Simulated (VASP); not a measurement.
BaGaGeH: equation of state with PBE

Crystal: BaGaGeH.

```
CELL_PARAMETERS angstrom
4.33440 0.00000 0.00000
-2.16720 3.75370 0.00000
0.00000 0.00000 5.18950
ATOMIC_POSITIONS crystal
Ba 0.00000 0.00000 0.00000
Ge 0.33333 0.66667 0.44370
Ga 0.66667 0.33333 0.54320
H 0.66667 0.33333 0.87300
```

```json
{
 "Program": "VASP 6.6.1",
 "Task": "equation of state",
 "Functional": "PBE",
 "Potentials or basis": "VASP PAW PBE potentials, release 64 (Ba_sv, Ge_d, Ga_d, H)",
 "Cutoff": "520 eV",
 "k mesh": "7 × 7 × 5",
 "Occupations": "fermi-dirac, width 0.05 eV",
 "Spin": "no spin polarisation"
}
```

* Equilibrium volume: 21.92 Å³/atom
* Bulk modulus at fixed shape and positions: 45 GPa
* Pressure derivative of the bulk modulus: 4.6

Energy against volume, from the lowest point:
```csv
volume (Å³/atom),energy (meV/atom)
19.842,33.37
20.264,20.35
20.686,10.85
21.108,4.50
21.531,0.98
21.953,0.00
22.375,1.27
```

All runs of the series together: 4.9 min on 1 thread of AMD EPYC 9R45 (Zen 5), on a shared host.

Caveat: the cell was scaled at fixed shape and fractional positions, which overstates the stiffness of a crystal with free parameters, most of all of layers and chains. The run has no spin-orbit coupling, so splittings on Ba are missing.
